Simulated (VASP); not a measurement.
# LiCN (Pnma) in VASP: notebook

Runs on LiCN. Level: PBE. Tasks: single point.

Everything below comes from runs of VASP 6.6.1. Logs are shortened: lines on timing, memory, paths and dates and some standing lists are left out, and cuts for length are marked.

## 1. The cell of the first run

It takes space group Pnma (No. 62, orthorhombic). The conventional cell has a = 8.468 Å, b = 3.618 Å, c = 6.324 Å, α = 90.00°, β = 90.00°, γ = 90.00°. Within 2.7 Å of Li (site symmetry m) lie 3 N at 2.04 to 2.14 Å and 3 C at 2.09 to 2.64 Å. C (site symmetry m) has 1 N at 1.17 Å within 1.6 Å. N (site symmetry m) has 1 C at 1.17 Å within 1.6 Å.

## 2. Single point, PBE (strain -3.0%)

Input file INCAR:

```
SYSTEM = LiCN
  ALGO = Normal
  EDIFF = 1E-6
  ENCUT = 520
  GGA = PE
  ISIF = 2
  ISMEAR = 0
  LASPH = .True.
  LCHARG = .True.
  LELF = .True.
  LREAL = .False.
  LUSENCCL = .False.
  LVHAR = .True.
  LWAVE = .False.
  NBANDS = 36
  NELM = 80
  PREC = Accurate
  SIGMA = 0.01
```

Input file KPOINTS:

```
k-points
0
Gamma
  2 4 2
  0 0 0
```

Input file POSCAR:

```
LiCN
1.0
    8.4681000000      0.0000000000      0.0000000000
    0.0000000000      3.6181000000      0.0000000000
    0.0000000000      0.0000000000      6.3244000000
Li C N
4 4 4
Direct
    0.3712894774      0.2500000000      0.5001615116
    0.6287105226      0.7500000000      0.4998384884
    0.1287105226      0.7500000000      1.0001615116
    0.8712894774      0.2500000000     -0.0001615116
    0.1762544342      0.2500000000      0.2967090472
    0.8237455658      0.7500000000      0.7032909528
    0.3237455658      0.7500000000      0.7967090472
    0.6762544342      0.2500000000      0.2032909528
    0.0769551561      0.2500000000      0.1670899744
    0.9230448439      0.7500000000      0.8329100256
    0.4230448439      0.7500000000      0.6670899744
    0.5769551561      0.2500000000      0.3329100256
```

Potentials or basis: VASP PAW PBE potentials, release 64 (Li_sv, C, N).

Started as:

```
$ cat potpaw_PBE.64/Li_sv/POTCAR potpaw_PBE.64/C/POTCAR potpaw_PBE.64/N/POTCAR > POTCAR
$ mpirun -np 1 vasp_std > vasp.out
```

OUTCAR:

```text
SYSTEM = LiCN
   EDIFF = 1E-6
   ENCUT = 520
   GGA = PE
   ISIF = 2
   ISMEAR = 0
   LASPH = .True.
   LREAL = .False.
   NELM = 80
   PREC = Accurate

 ion  position               nearest neighbor table
   1  0.371  0.250  0.500-  12 2.04   5 2.09  11 2.14  11 2.14
   2  0.629  0.750  0.500-  11 2.04   6 2.09  12 2.14  12 2.14
   3  0.129  0.750  0.000-  10 2.04   7 2.09   9 2.14   9 2.14
   4  0.871  0.250  1.000-   9 2.04   8 2.09  10 2.14  10 2.14
   5  0.176  0.250  0.297-   9 1.17   1 2.09
   6  0.824  0.750  0.703-  10 1.17   2 2.09
   7  0.324  0.750  0.797-  11 1.17   3 2.09
   8  0.676  0.250  0.203-  12 1.17   4 2.09
   9  0.077  0.250  0.167-   5 1.17   4 2.04   3 2.14   3 2.14
  10  0.923  0.750  0.833-   6 1.17   3 2.04   4 2.14   4 2.14
  11  0.423  0.750  0.667-   7 1.17   2 2.04   1 2.14   1 2.14
  12  0.577  0.250  0.333-   8 1.17   1 2.04   2 2.14   2 2.14

  LATTYP: Found a simple orthorhombic cell.
 ALAT       =     3.6181000000
 B/A-ratio  =     1.7479892761
 C/A-ratio  =     2.3404825737

  Lattice vectors:

 A1 = (   0.0000000000,   3.6181000000,   0.0000000000)
 A2 = (   0.0000000000,   0.0000000000,   6.3244000000)
 A3 = (   8.4681000000,   0.0000000000,   0.0000000000)

Analysis of symmetry for initial positions (statically):
=====================================================================
 Subroutine PRICEL returns:
 Original cell was already a primitive cell.

 Routine SETGRP: Setting up the symmetry group for a
 simple orthorhombic supercell.

 Subroutine GETGRP returns: Found  8 space group operations
 (whereof  2 operations were pure point group operations)
 out of a pool of  8 trial point group operations.

The static configuration has the point symmetry S_2 .
 The point group associated with its full space group is D_2h.

Analysis of symmetry for dynamics (positions and initial velocities):
=====================================================================
 Subroutine PRICEL returns:
 Original cell was already a primitive cell.

 Routine SETGRP: Setting up the symmetry group for a
 simple orthorhombic supercell.

 Subroutine GETGRP returns: Found  8 space group operations
 (whereof  2 operations were pure point group operations)
 out of a pool of  8 trial point group operations.

The dynamic configuration has the point symmetry S_2 .
 The point group associated with its full space group is D_2h.

 Subroutine INISYM returns: Found  8 space group operations
 (whereof  2 operations are pure point group operations),
 and found     1 'primitive' translations

----------------------------------------------------------------------------------------

                                     Primitive cell

  volume of cell :     193.7697

  direct lattice vectors                    reciprocal lattice vectors
     8.468100000  0.000000000  0.000000000     0.118090245  0.000000000  0.000000000
     0.000000000  3.618100000  0.000000000     0.000000000  0.276388160  0.000000000
     0.000000000  0.000000000  6.324400000     0.000000000  0.000000000  0.158117766

  length of vectors
     8.468100000  3.618100000  6.324400000     0.118090245  0.276388160  0.158117766

  position of ions in fractional coordinates (direct lattice)
     0.371289477  0.250000000  0.500161512
     0.628710523  0.750000000  0.499838488
     0.128710523  0.750000000  0.000161512
     0.871289477  0.250000000  0.999838488
     0.176254434  0.250000000  0.296709047
     0.823745566  0.750000000  0.703290953
     0.323745566  0.750000000  0.796709047
     0.676254434  0.250000000  0.203290953
     0.076955156  0.250000000  0.167089974
     0.923044844  0.750000000  0.832910026
     0.423044844  0.750000000  0.667089974
     0.576955156  0.250000000  0.332910026

  ion indices of the primitive-cell ions
   primitive index   ion index
                 1           1
                 2           2
                 3           3
                 4           4
                 5           5
                 6           6
                 7           7
                 8           8
                 9           9
                10          10
                11          11
                12          12

----------------------------------------------------------------------------------------

 KPOINTS: k-points

Automatic generation of k-mesh.
 Grid dimensions read from file:
 generate k-points for:    2    4    2

 Generating k-lattice:

  Cartesian coordinates                     Fractional coordinates (reciprocal lattice)
     0.059045122  0.000000000  0.000000000     0.500000000  0.000000000  0.000000000
     0.000000000  0.069097040  0.000000000     0.000000000  0.250000000  0.000000000
     0.000000000  0.000000000  0.079058883     0.000000000  0.000000000  0.500000000

  Length of vectors
     0.059045122  0.069097040  0.079058883

  Shift w.r.t. Gamma in fractional coordinates (k-lattice)
     0.000000000  0.000000000  0.000000000

 Subroutine IBZKPT returns following result:
 ===========================================

 Found     12 irreducible k-points:

 Following reciprocal coordinates:
            Coordinates               Weight
  0.000000  0.000000  0.000000      1.000000
  0.500000  0.000000  0.000000      1.000000
  0.000000  0.250000  0.000000      2.000000
  0.500000  0.250000  0.000000      2.000000
  0.000000  0.500000  0.000000      1.000000
  0.500000  0.500000  0.000000      1.000000
  0.000000  0.000000  0.500000      1.000000
  0.500000  0.000000  0.500000      1.000000
  0.000000  0.250000  0.500000      2.000000
  0.500000  0.250000  0.500000      2.000000
  0.000000  0.500000  0.500000      1.000000
  0.500000  0.500000  0.500000      1.000000
   k-points           NKPTS =     12   k-points in BZ     NKDIM =     12   number of bands    NBANDS=     36
   number of dos      NEDOS =    301   number of ions     NIONS =     12
   total plane-waves  NPLWV =  86016
   dimension x,y,z NGX =    64 NGY =   28 NGZ =   48
   dimension x,y,z NGXF=   128 NGYF=   56 NGZF=   96
   ions per type =               4   4   4
   NGX,Y,Z   is equivalent  to a cutoff of  12.56, 12.87, 12.62 a.u.
   NGXF,Y,Z  is equivalent  to a cutoff of  25.13, 25.73, 25.23 a.u.
 SYSTEM =  LiCN
   PREC   = accura    normal or accurate (medium, high low for compatibility)
   ISTART =      0    job   : 0-new  1-cont  2-samecut
   ICHARG =      2    charge: 1-file 2-atom 10-const
   ISPIN  =      1    spin polarized calculation?
   LNONCOLLINEAR =      F non collinear calculations
   LSORBIT =      F    spin-orbit coupling
   LASPH  =      T    aspherical Exc in radial PAW
   ENCUT  =  520.0 eV  38.22 Ry    6.18 a.u.  15.75  6.73 11.76*2*pi/ulx,y,z
   NELM   =     80;   NELMIN=  2; NELMDL= -5     # of ELM steps
   EDIFF  = 0.1E-05   stopping-criterion for ELM
   LREAL  =      F    real-space projection
   EDIFFG = 0.1E-04   stopping-criterion for IOM
   NSW    =      0    number of steps for IOM
   IBRION =     -1    ionic relax: 0-MD 1-quasi-New 2-CG
   NFREE  =      0    steps in history (QN), initial steepest desc. (CG)
   ISIF   =      2    stress and relaxation
   ISYM   =      2    0-nonsym 1-usesym 2-fastsym
   POTIM  = 0.5000    time-step for ionic-motion
   TEBEG  =    0.0;   TEEND  =   0.0 temperature during run
   PSTRESS=    0.0 pullay stress
   NELECT =      48.0000    total number of electrons
   NUPDOWN=      -1.0000    fix difference up-down
   EMIN   =  10.00;   EMAX   =-10.00  energy-range for DOS
   EFERMI =   0.00;   METHOD = LEGACY
   ISMEAR =     0;   SIGMA  =   0.01  broadening in eV -4-tet -1-fermi 0-gaus
   EFERMI_NEDOS =   21; number of points for ismear=-14 and -15
   IALGO  =     38    algorithm
   IMIX   =      4    mixing-type and parameters
     AMIX     =   0.40;   BMIX     =  1.00
     AMIX_MAG =   1.60;   BMIX_MAG =  1.00
  volume/ion in A,a.u.               =      16.15       108.97
  Fermi-wavevector in a.u.,A,eV,Ry     =   1.028158  1.942937 14.382846  1.057109
  Thomas-Fermi vector in A             =   2.162140
   LORBIT       =      0    0 simple, 1 ext, 2 COOP (PROOUT), +10 PAW based schemes
   GGA     = PE    functional components
   LHFCALC =     F    Hartree Fock is set to
   AEXX    =    0.0000 exact exchange contribution
   IVDW    =     0    specifies the selected vdW correction
   LEPSILON=     F    determine dielectric tensor
   LRPA    =     F    only Hartree local field effects (RPA)
 non-spin polarized calculation
 Gauss-broadening in eV      SIGMA  =   0.01
  energy-cutoff  :      520.00
  volume of cell :      193.77
 maximum number of plane-waves:      5260
 NGX is ok and might be reduce to    64
   NGX = 31   NGY = 13   NGZ = 23

 number of electron      47.9999989 magnetization

 Free energy of the ion-electron system (eV)
  ---------------------------------------------------
  ext. energy  EPLUGINS =         0.00000000
  ---------------------------------------------------
  free energy    TOTEN  =       -81.04318784 eV

  energy without entropy =      -81.04318784  energy(sigma->0) =      -81.04318784

 E-fermi :  -3.1668     XC(G=0):  -7.2314

 val. band max:       -3.2506114137   @ k =   0.0000   0.5000   0.5000
 cond. band min:       2.1785834212   @ k =   0.0000   0.0000   0.0000
 fundamental gap:      5.4291948349
 Fermi energy:        -3.1668165976

 k-point     1 :       0.0000    0.0000    0.0000
  band No.  band energies     occupation
      1     -45.1837      2.00000
      2     -45.1835      2.00000
      3     -45.1669      2.00000
      4     -45.1666      2.00000
      5     -18.4220      2.00000
      6     -18.3761      2.00000
[... 28 lines left out ...]
     35       7.0843      0.00000
     36       7.1660      0.00000

 k-point     2 :       0.5000    0.0000    0.0000
  band No.  band energies     occupation
      1     -45.1836      2.00000
      2     -45.1836      2.00000
      3     -45.1667      2.00000
      4     -45.1667      2.00000
      5     -18.4014      2.00000
      6     -18.4014      2.00000
[... 28 lines left out ...]
     35       7.2436      0.00000
     36       7.2436      0.00000

 k-point     3 :       0.0000    0.2500    0.0000
  band No.  band energies     occupation
      1     -45.1806      2.00000
      2     -45.1804      2.00000
      3     -45.1687      2.00000
      4     -45.1685      2.00000
      5     -18.3758      2.00000
      6     -18.3385      2.00000
[... 28 lines left out ...]
     35       7.6755      0.00000
     36       8.0810      0.00000
[... 274 lines left out ...]
 k-point    11 :       0.0000    0.5000    0.5000
  band No.  band energies     occupation
      1     -45.1739      2.00000
      2     -45.1739      2.00000
      3     -45.1739      2.00000
      4     -45.1739      2.00000
      5     -18.3071      2.00000
      6     -18.3071      2.00000
[... 28 lines left out ...]
     35       7.1988      0.00000
     36       7.1988      0.00000

 k-point    12 :       0.5000    0.5000    0.5000
  band No.  band energies     occupation
      1     -45.1739      2.00000
      2     -45.1739      2.00000
      3     -45.1739      2.00000
      4     -45.1739      2.00000
      5     -18.2986      2.00000
      6     -18.2986      2.00000
[... 28 lines left out ...]
     35       7.3247      0.00000
     36       7.3247      0.00000

------------------------ aborting loop because EDIFF is reached ----------------------------------------

  FORCE on cell =-STRESS in cart. coord.  units (eV):
  Direction    XX          YY          ZZ          XY          YZ          ZX
  --------------------------------------------------------------------------------------
  -------------------------------------------------------------------------------------
  Total        2.3820121      1.4432211      2.0059617      0.0000000     -0.0000000      0.0000000
  in kB       19.6955755     11.9332184     16.5862169      0.0000000     -0.0000000      0.0000000
  external PRESSURE =      16.0716703 kB  Pullay stress =       0.0000000 kB

 VOLUME and BASIS-vectors are now :
 -----------------------------------------------------------------------------
  energy-cutoff  :      520.00
  volume of cell :      193.77
      direct lattice vectors                 reciprocal lattice vectors
     8.468100000  0.000000000  0.000000000     0.118090245  0.000000000  0.000000000
     0.000000000  3.618100000  0.000000000     0.000000000  0.276388160  0.000000000
     0.000000000  0.000000000  6.324400000     0.000000000  0.000000000  0.158117766

 POSITION                                       TOTAL-FORCE (eV/Angst)
 -----------------------------------------------------------------------------------
      3.14412      0.90453      3.16322         0.007285      0.000000     -0.001108
      5.32398      2.71358      3.16118        -0.007285      0.000000      0.001108
      1.08993      2.71358      0.00102        -0.007285     -0.000000     -0.001108
      7.37817      0.90453      6.32338         0.007285     -0.000000      0.001108
      1.49254      0.90453      1.87651         0.300535      0.000000      0.296144
      6.97556      2.71358      4.44789        -0.300535     -0.000000     -0.296144
      2.74151      2.71358      5.03871        -0.300535      0.000000      0.296144
      5.72659      0.90453      1.28569         0.300535     -0.000000     -0.296144
      0.65166      0.90453      1.05674        -0.303761     -0.000000     -0.293926
      7.81644      2.71358      5.26766         0.303761      0.000000      0.293926
      3.58239      2.71358      4.21894         0.303761      0.000000     -0.293926
      4.88571      0.90453      2.10546        -0.303761     -0.000000      0.293926
 -----------------------------------------------------------------------------------
    total drift:                                0.000000      0.000000      0.000000

  FREE ENERGIE OF THE ION-ELECTRON SYSTEM (eV)
  ---------------------------------------------------
  free  energy   TOTEN  =       -81.0431878408 eV

  energy  without entropy=      -81.0431878408  energy(sigma->0) =      -81.04318784
```

Wall time 36 s (1 × NVIDIA H100 80GB with 1 thread of Intel Xeon Platinum 8481C at 2.70GHz (Sapphire Rapids), shared host); peak memory 1.3 GiB.

Results:

```
Free energy            : -81.0432 eV
Largest force          : 0.423 eV/Å
Band gap on the k mesh : 5.43 eV, indirect (least direct gap 5.50 eV)
```

Forces on the atoms (eV/Å):
```
Li   0.007  0.000 -0.001
Li  -0.007  0.000  0.001
Li  -0.007  0.000 -0.001
Li   0.007  0.000  0.001
C    0.301  0.000  0.296
C   -0.301  0.000 -0.296
C   -0.301  0.000  0.296
C    0.301  0.000 -0.296
N   -0.304  0.000 -0.294
N    0.304  0.000  0.294
N    0.304  0.000 -0.294
N   -0.304  0.000  0.294
```

Caveat: the k points lie up to 0.50 Å⁻¹ apart; the cell differs from its parent crystal (strain -3.0%); the cutoff is under 1.25 times the usual one of these potentials, so pressure, stress and relaxed cells hold a basis-set (Pulay) error. A k mesh can miss the band edges.

(Continued in part 2 of 2.)
